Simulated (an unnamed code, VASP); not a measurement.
## Cross-check of PbC2 between VASP and the unnamed code

Wanted: the spread between two codes on one cell, functional and k mesh. The cell is invented: As first built, before any earlier steps moved the atoms: it takes the CaC2 structure with some of its atoms replaced by other elements, volume scaled by an estimate. It may not be a known or stable phase. The cell comes out of the VASP series on this material, whose earlier steps may have relaxed, scaled or displaced it; both programs get it as it stands.

Main program and level: unnamed code; plane waves, with VASP 6.6.1 beside it; band structure at HSE06.

**1. The starting structure**

Symmetry: I4/mmm, No. 139, tetragonal system. The conventional cell has a = 4.128 Å, b = 4.128 Å, c = 6.755 Å, α = 90.00°, β = 90.00°, γ = 90.00°. Nearest to Pb lie 2 C at 2.74 Å. Nearest to C lie 1 C at 1.27 Å and 1 Pb at 2.74 Å. As first built, before any earlier steps moved the atoms: sites of the CaC2 structure (space group 139) filled with other elements, volume scaled by an estimate. Farther neighbours are not listed.

Structure file:

```cif
data_structure
_symmetry_space_group_name_H-M 'I4/mmm'
_symmetry_Int_Tables_number 139
_cell_length_a 4.1284
_cell_length_b 4.1284
_cell_length_c 6.7546
_cell_angle_alpha 90.000
_cell_angle_beta 90.000
_cell_angle_gamma 90.000
_cell_volume 115.12
loop_
_atom_site_label
_atom_site_type_symbol
_atom_site_symmetry_multiplicity
_atom_site_Wyckoff_symbol
_atom_site_fract_x
_atom_site_fract_y
_atom_site_fract_z
_atom_site_occupancy
Pb1 Pb 2 a 0.00000 0.00000 0.00000 1
C1 C 4 e 0.50000 0.50000 0.09404 1
```

**2. The unnamed code: band structure, HSE06**

The unnamed code runs on its default PAW (the set named soft_2) files.

The same path points are solved in both programs, so levels can be compared one by one.

Contents of input.yaml:

```yaml
crystal:
  lattice:
    - [-2.0641848795, 2.0641848795, 3.3773085415]
    - [2.0641848795, -2.0641848795, 3.3773085415]
    - [2.0641848795, 2.0641848795, -3.3773085415]
  atoms:
    - { symbol: Pb, position: [0.0, 0.0, 0.0] }
    - { symbol: C, position: [0.5940435273, 0.5940435273, 0.0] }
    - { symbol: C, position: [0.4059564727, 0.4059564727, 0.0] }
hamiltonian:
  xc: { exchange: pbe, correlation: pbe, exx: { coeff: 0.25, omega: 0.2 } }
  pseudopotentials: { kind: paw }
kpoints:
  mp_grid: { grid: [5, 5, 5] }
  band_path:
    path:
      - [0.0, 0.0, 0.0]
      - [0.0, 0.0, 0.5]
      - [-0.18678, 0.18678, 0.5]
      - [-0.34339, 0.34339, 0.34339]
      - [-0.13736, 0.13736, 0.13736]
      - [0.0, 0.0, 0.0]
      - [0.5, 0.5, -0.5]
      - [0.34339, 0.65661, -0.34339]
      - [0.0, 0.5, 0.0]
      - [0.25, 0.25, 0.25]
      - [0.5, 0.5, -0.18678]
      - [0.5, 0.5, -0.5]
      - [0.25, 0.25, 0.25]
    npoints: 1
scf:
  occupations: { method: gaussian, width: 0.02 }
  n_extra_bands: 7
output:
  forces: true
  stress: true
  eigenvalues: true
```

On the command line:

```console
dft run input.yaml --threads 4 --pin off --max-ram 9216MiB --backend cpu --events-out ev --progress --plain --runs-dir out
```

Numbers of over 12 decimals in the logs are rounded to 6 here.

The program printed:

```text
Warning: output.stress: scf.convergence.dr2_threshold = 1e-7 eV (the SCF's general default) is looser than the 3e-10 eV advised for a printed stress (1e-10 eV for each atom of the cell: 3). What an SCF threshold leaves in a stress goes as its square root, and in the free energy as the threshold itself, and one threshold admits the most on a small cell: [figures from the program's tests cut] Set scf.convergence.dr2_threshold to 3e-10 eV or tighter. The threshold is an SCF's pass mark: one that does not reach it within its budget of iterations ends unconverged, or closes short of it on a stop that the run arms, and scf.convergence.dr2_threshold's page says what that costs each kind of run
Warning: output.stress: scf.exx.energy_threshold = 1e-6 eV is looser than the 3e-8 eV advised for a stress under a hybrid functional (1e-8 eV for each atom of the cell: 3). Every SCF of the exchange loop can meet its threshold on dr2 while the loop round them stops early: no threshold on dr2 bounds what that leaves in the stress. Set scf.exx.energy_threshold to 3e-8 eV or tighter. The threshold is the loop's pass mark: a loop that does not reach it within its budget of cycles ends unconverged, and scf.exx.energy_threshold's page has the law
scf.n_extra_bands = 7 over 11 filled bands (N_el = 22.0): the run solves 18 bands
Engine: dft, x86_64-unknown-linux-gnu
Pseudopotentials: kind: paw
Pseudopotential: Pb, paw, valence charge 14, recommended cutoff 420 eV (normal), Pb.paw
Pseudopotential: C, paw, valence charge 4, recommended cutoff 420 eV (normal), C.paw
Functional definition: unnamed
  parameter a_1 = 0.25
  parameter omega_1 = 0.2/angstrom
  exchange = pbe_x + (-a_1)*pbe_x_sr(omega_1) + a_1*exact_x_sr(omega_1)
  correlation = pbe_c
Crystal: 3 atoms, lattice volume = 57.561 Å³
Basis set: ecut = 420 eV, 1159 PW (Γ), exchange–correlation on 60×60×60 points (8 copies of the dense FFT grid, shifted against one another)
Bands: 18, of which v1, the nominal top of the filled ones, is band 11 counted from 1 (10 counted from 0)
Symmetry: 16 space group operations
Space group: I4/mmm (ITA 139), of the structure as read, at distance tolerance 3.9e-5 Å
k-points: 18 of 125
Non-local potential: Pb, projectors of the file, l = 0: 2, l = 1: 2, l = 2: 2, l = 3: 2
Non-local potential: C, projectors of the file, l = 0: 2, l = 1: 2, l = 2: 1
PAW form: soft (Blöchl's): semilocal exchange-correlation on the pseudo side does not see the compensation charge
PAW frozen core: Pb, regenerated for the run's functional, and the local potential with it (the file was generated under x = pbe(κ = 0.804, μ = 0.219515), c = pbe(β = 0.066725))
PAW frozen core: C, regenerated for the run's functional, and the local potential with it (the file was generated under x = pbe(κ = 0.804, μ = 0.219515), c = pbe(β = 0.066725))
PAW one-centre angular grid: Pb, 590 points (default); XC on 64 Gauss nodes
PAW one-centre angular grid: C, 110 points (default); XC on 64 Gauss nodes
Initial density: superposition of atomic densities (neutral atoms: chi_scale 0, normalization atom), corrected by the library's trained network
Initial wavefunctions: pseudopotential atomic-orbital guess
Functional: x = pbe(κ = 0.804, μ = 0.219515), c = pbe(β = 0.066725), warm-up for x = pbe(κ = 0.804, μ = 0.219515) + 0.25 (exact − pbe) at short range (hse, ω = 0.2 Å⁻¹), c = pbe(β = 0.066725)
SCF iter   1: F=—  HF=-12404.649731 eV  |F-HF|=—  |Δ(HF+E_count)|=         —  Δρ=3.62e-3  dr2=4.26e-3  ethr=1.77e-3  ⟨swp⟩=11.4  Hψ=1553  notcnv=0
preconditioner: auto → none  [insulator: Δε(μ)=2.168 eV  Ē_g=16.600 eV  σ=0.020 eV  W_gap=1.00  n_scr=14 (ndim 8)  ℏωp=23.0 eV  f_vac=0.007  D(μ)=0.00/eV (n_scr^D=0)]
SCF iter   2: F=—  HF=-12404.651127 eV  |F-HF|=—  |Δ(HF+E_count)|=   1.40e-3  Δρ=1.45e-3  dr2=4.93e-4  ethr=1.94e-5  ⟨swp⟩=4.6  Hψ=857  notcnv=0  defer=17
iter 3 solved again at ethr=3.70e-8 eV; its pass at ethr=2.24e-6 eV (dr2=8.15e-6 eV) is discarded
SCF iter   3: F=-12404.651984 eV  HF=-12404.651944 eV  |F-HF|=3.92e-5  |Δ(HF+E_count)|=   8.17e-4  Δρ=1.98e-4  dr2=8.30e-6  ethr=3.70e-8  ⟨swp⟩=3.9  Hψ=1376  notcnv=0  defer=2
SCF 1 stopped early in 3 iterations: F = -12404.651984 eV  dr2 = 8.30e-6
  greatest PAW one-centre occupation: 0.983 electrons in one spin orbital (limit 2), on the Pb atom at site 0 (counted from 0), in its partial waves of l = 2
Initial density: handed on by an earlier stage of this run
Initial wavefunctions: those handed on with the density
Functional: x = pbe(κ = 0.804, μ = 0.219515) + 0.25 (exact − pbe) at short range (hse, ω = 0.2 Å⁻¹), c = pbe(β = 0.066725)
Exchange kernel: α = 0.2500, screened, ω = 0.2000 Å⁻¹, Wigner–Seitz truncation, v(0) = 1128.8549 eV·Å³, q-mesh 5×5×5, nearest image of the exchange supercell L = 20.64 Å, pair-density grid 18×18×18, without the augmentation charges, whose exchange is taken in its separable form by FFT convolution over the k-point mesh (sized by the pseudopotential files, 24×24×24 at the most), smooth part of the exact exchange by density-matrix convolution
Frozen-core exchange: fock
SCF iter   1: F=—  HF=-12408.060645 eV  |F-HF|=—  |Δ(HF+E_count)|=         —  Δρ=6.64e-3  dr2=1.49e-2  ethr=3.77e-7  ⟨swp⟩=8.7  Hψ=1806  notcnv=0
preconditioner: auto → none  [insulator: Δε(μ)=2.909 eV  Ē_g=18.725 eV  σ=0.020 eV  W_gap=1.00  n_scr=14 (ndim 8)  ℏωp=23.0 eV  f_vac=0.009  D(μ)=0.00/eV (n_scr^D=0)]
SCF iter   2: F=—  HF=-12408.055764 eV  |F-HF|=—  |Δ(HF+E_count)|=   4.88e-3  Δρ=2.36e-3  dr2=2.41e-3  ethr=3.77e-7  ⟨swp⟩=4.0  Hψ=1099  notcnv=0
SCF iter   3: F=—  HF=-12408.061440 eV  |F-HF|=—  |Δ(HF+E_count)|=   5.68e-3  Δρ=1.12e-3  dr2=4.11e-4  ethr=3.77e-7  ⟨swp⟩=4.2  Hψ=1041  notcnv=0
SCF iter   4: F=—  HF=-12408.061313 eV  |F-HF|=—  |Δ(HF+E_count)|=   1.27e-4  Δρ=1.46e-4  dr2=1.28e-5  ethr=3.77e-7  ⟨swp⟩=3.0  Hψ=711  notcnv=0
SCF iter   5: F=-12408.061371 eV  HF=-12408.061372 eV  |F-HF|=9.34e-7  |Δ(HF+E_count)|=   5.92e-5  Δρ=8.79e-5  dr2=2.56e-6  ethr=2.49e-8  ⟨swp⟩=4.2  Hψ=754  notcnv=0  defer=1
SCF 2 stopped early in 5 iterations: F = -12408.061371 eV  dr2 = 2.56e-6
  Residual-converged pass: ⟨swp⟩=3.7  Hψ=745  notcnv=0  max |occ|·‖R‖ = 6.6e-6 eV (tolerance 6.7e-6 eV)  dr2=2.56e-6  dr2_onsite=9.44e-8  max |Δocc| = 0.0e0
hybrid outer 1: dexx = +6.907e-3 eV, tail = 1.83e-5 eV
Exchange kernel: α = 0.2500, screened, ω = 0.2000 Å⁻¹, Wigner–Seitz truncation, v(0) = 1128.8549 eV·Å³, q-mesh 5×5×5, nearest image of the exchange supercell L = 20.64 Å, pair-density grid 18×18×18, without the augmentation charges, whose exchange is taken in its separable form by FFT convolution over the k-point mesh (sized by the pseudopotential files, 24×24×24 at the most), smooth part of the exact exchange by density-matrix convolution
Frozen-core exchange: fock
SCF iter   1: F=—  HF=-12408.061337 eV  |F-HF|=—  |Δ(HF+E_count)|=         —  Δρ=4.92e-5  dr2=1.58e-6  ethr=4.15e-7  ⟨swp⟩=4.8  Hψ=833  notcnv=0
preconditioner: auto → none  [insulator: Δε(μ)=2.921 eV  Ē_g=18.694 eV  σ=0.020 eV  W_gap=1.00  n_scr=14 (ndim 8)  ℏωp=23.0 eV  f_vac=0.010  D(μ)=0.00/eV (n_scr^D=0)]
SCF iter   2: F=—  HF=-12408.061336 eV  |F-HF|=—  |Δ(HF+E_count)|=   2.53e-7  Δρ=1.37e-5  dr2=9.79e-8  ethr=5.48e-9  ⟨swp⟩=3.9  Hψ=743  notcnv=0
SCF iter   3: F=—  HF=-12408.061336 eV  |F-HF|=—  |Δ(HF+E_count)|=   1.44e-7  Δρ=9.13e-6  dr2=3.12e-8  ethr=3.29e-10  ⟨swp⟩=4.1  Hψ=735  notcnv=0  defer=1
SCF iter   4: F=—  HF=-12408.061336 eV  |F-HF|=—  |Δ(HF+E_count)|=   1.83e-9  Δρ=3.66e-6  dr2=3.56e-9  ethr=1.23e-10  ⟨swp⟩=2.9  Hψ=590  notcnv=0  defer=2
SCF iter   5: F=-12408.061336 eV  HF=-12408.061336 eV  |F-HF|=8.51e-10  |Δ(HF+E_count)|=   6.44e-9  Δρ=1.10e-6  dr2=1.13e-9  ethr=1.15e-11  ⟨swp⟩=4.1  Hψ=801  notcnv=0  defer=1
SCF 3 converged in 5 iterations: F = -12408.061336 eV  dr2 = 1.13e-9
  Residual-converged pass: ⟨swp⟩=3.2  Hψ=698  notcnv=0  max |occ|·‖R‖ = 4.8e-7 eV (tolerance 5.4e-7 eV)  dr2=1.13e-9  dr2_onsite=1.04e-11  max |Δocc| = 0.0e0
hybrid outer 2: dexx = +1.839e-7 eV, tail = 6.01e-9 eV, Δε = 2.08e-3 eV (about 4.87e-5 eV left of the loop's levels), ΔF = 3.95e-3 eV/Å (tail 3.60e-4)
NSCF: frozen V_eff on 13 k-points
hybrid SCF converged: 2 outer / 10 inner (+3 warm-up), last move |dexx| = 1.84e-7 eV, tail = 6.01e-9 eV
Stability not checked: this state was not tested for a lower state beside it, because the functional holds exact exchange (a hybrid, or Hartree-Fock), whose exchange loop this test does not read (fock_operator; see scf.lower_state_search)
Free energy (F): -12408.061336 eV
Frozen-core exchange: fock
Harris-Foulkes:  -12408.061336 eV  (|F-HF|=8.51e-10)
Internal energy: -12408.061336 eV  (E = F + TS)
E sigma→0 (E₀):  -12408.061336 eV
Fermi energy:    7.212386 eV
--- Per-component energies (eV) ---
  E_band       = -120.355054
  E_kinetic    = 454.194129
  E_local      = -1394.190194  (includes V_loc(G=0)·N_el)
  E_nonlocal   = 405.272338
  E_hartree    = 519.046324
  E_xc         = -251.193395
  E_vxc        = -197.949407  (∫ρ·V_xc dr)
  E_exx        = -48.358856  (= α·E_x^exact, valence–valence)
  E_paw        = -10618.663025  (= ΣΔE_a)
  E_vpaw       = -329.057301  (= ΣTr[D̂ρ^β])
  E_aug_tail   = 0.000056  (compensation charges beyond the density's cutoff)
  E_ewald      = -1474.466534
  E_core_change = 0.297821  (= ΣΔE_core)
  E_smearing   = -0.000000  (= −TS)
  E_closure    = 0.000000  (closes the sum)
  Σ components = -12408.061336   (vs F -12408.061336, Δ=0.00e0)
--- Forces (eV/Å), atoms counted from 1 ---
  atom   1  Pb     0.00000000     0.00000000    -0.00000000
  atom   2  C      0.00000000     0.00000000    -0.90993748
  atom   3  C     -0.00000000     0.00000000     0.90993748
  max |Σ_I F_I| component: 1.39e-17 eV/Å
--- Stress (GPa, compression-positive) ---
       -0.730170       0.000000      -0.000000
        0.000000      -0.730170       0.000000
       -0.000000       0.000000      -4.068519
  P = ⅓ Tr σ = -1.8430 GPa (-18.430 kbar)
--- Band table (eV; the first three rows and the last of 18) ---
  k-point 0: bands = [... 7 lower, 1.5170, 3.3078, 3.3078, 5.6581, 10.5996, 10.8422, 10.8422, 12.4306, ... 3 higher]
  k-point 1: bands = [... 7 lower, 1.1566, 2.9281, 3.8795, 5.6311, 9.8117, 9.8736, 9.9725, 11.7011, ... 3 higher]
  k-point 2: bands = [... 7 lower, 0.5702, 1.7804, 2.3089, 5.1124, 9.0607, 11.0661, 11.2978, 11.7119, ... 3 higher]
  k-point 17: bands = [... 7 lower, -0.8693, 2.7209, 3.1114, 4.7518, 10.9937, 11.0015, 11.9120, 12.9311, ... 3 higher]
```

Elapsed: 27 s, on 4 threads of Intel Xeon Platinum 8488C (Sapphire Rapids), shared host; peak memory 1.2 GiB; 95 s of CPU time.

In the SCF lines HF is the Harris–Foulkes energy and dr2 the Hartree energy of the density residual, in eV; the loop may stop once dr2 is under the threshold and the program's other checks hold. Hψ counts applications of the Hamiltonian.

(Continued in part 2 of 2.)

[Lines on the potential files, build, host, timing and source positions are cut from VASP's logs without a mark.]

[Logs are printed without paths, hosts, clocks, repeated set-up lines and the standing remarks that a program may print on its own settings, such as how far it seeks lower states.]

[Hosts, paths, dates, database ids (printed as entryN), source tags and the programs' standing remarks are cut or masked in the printed files.]
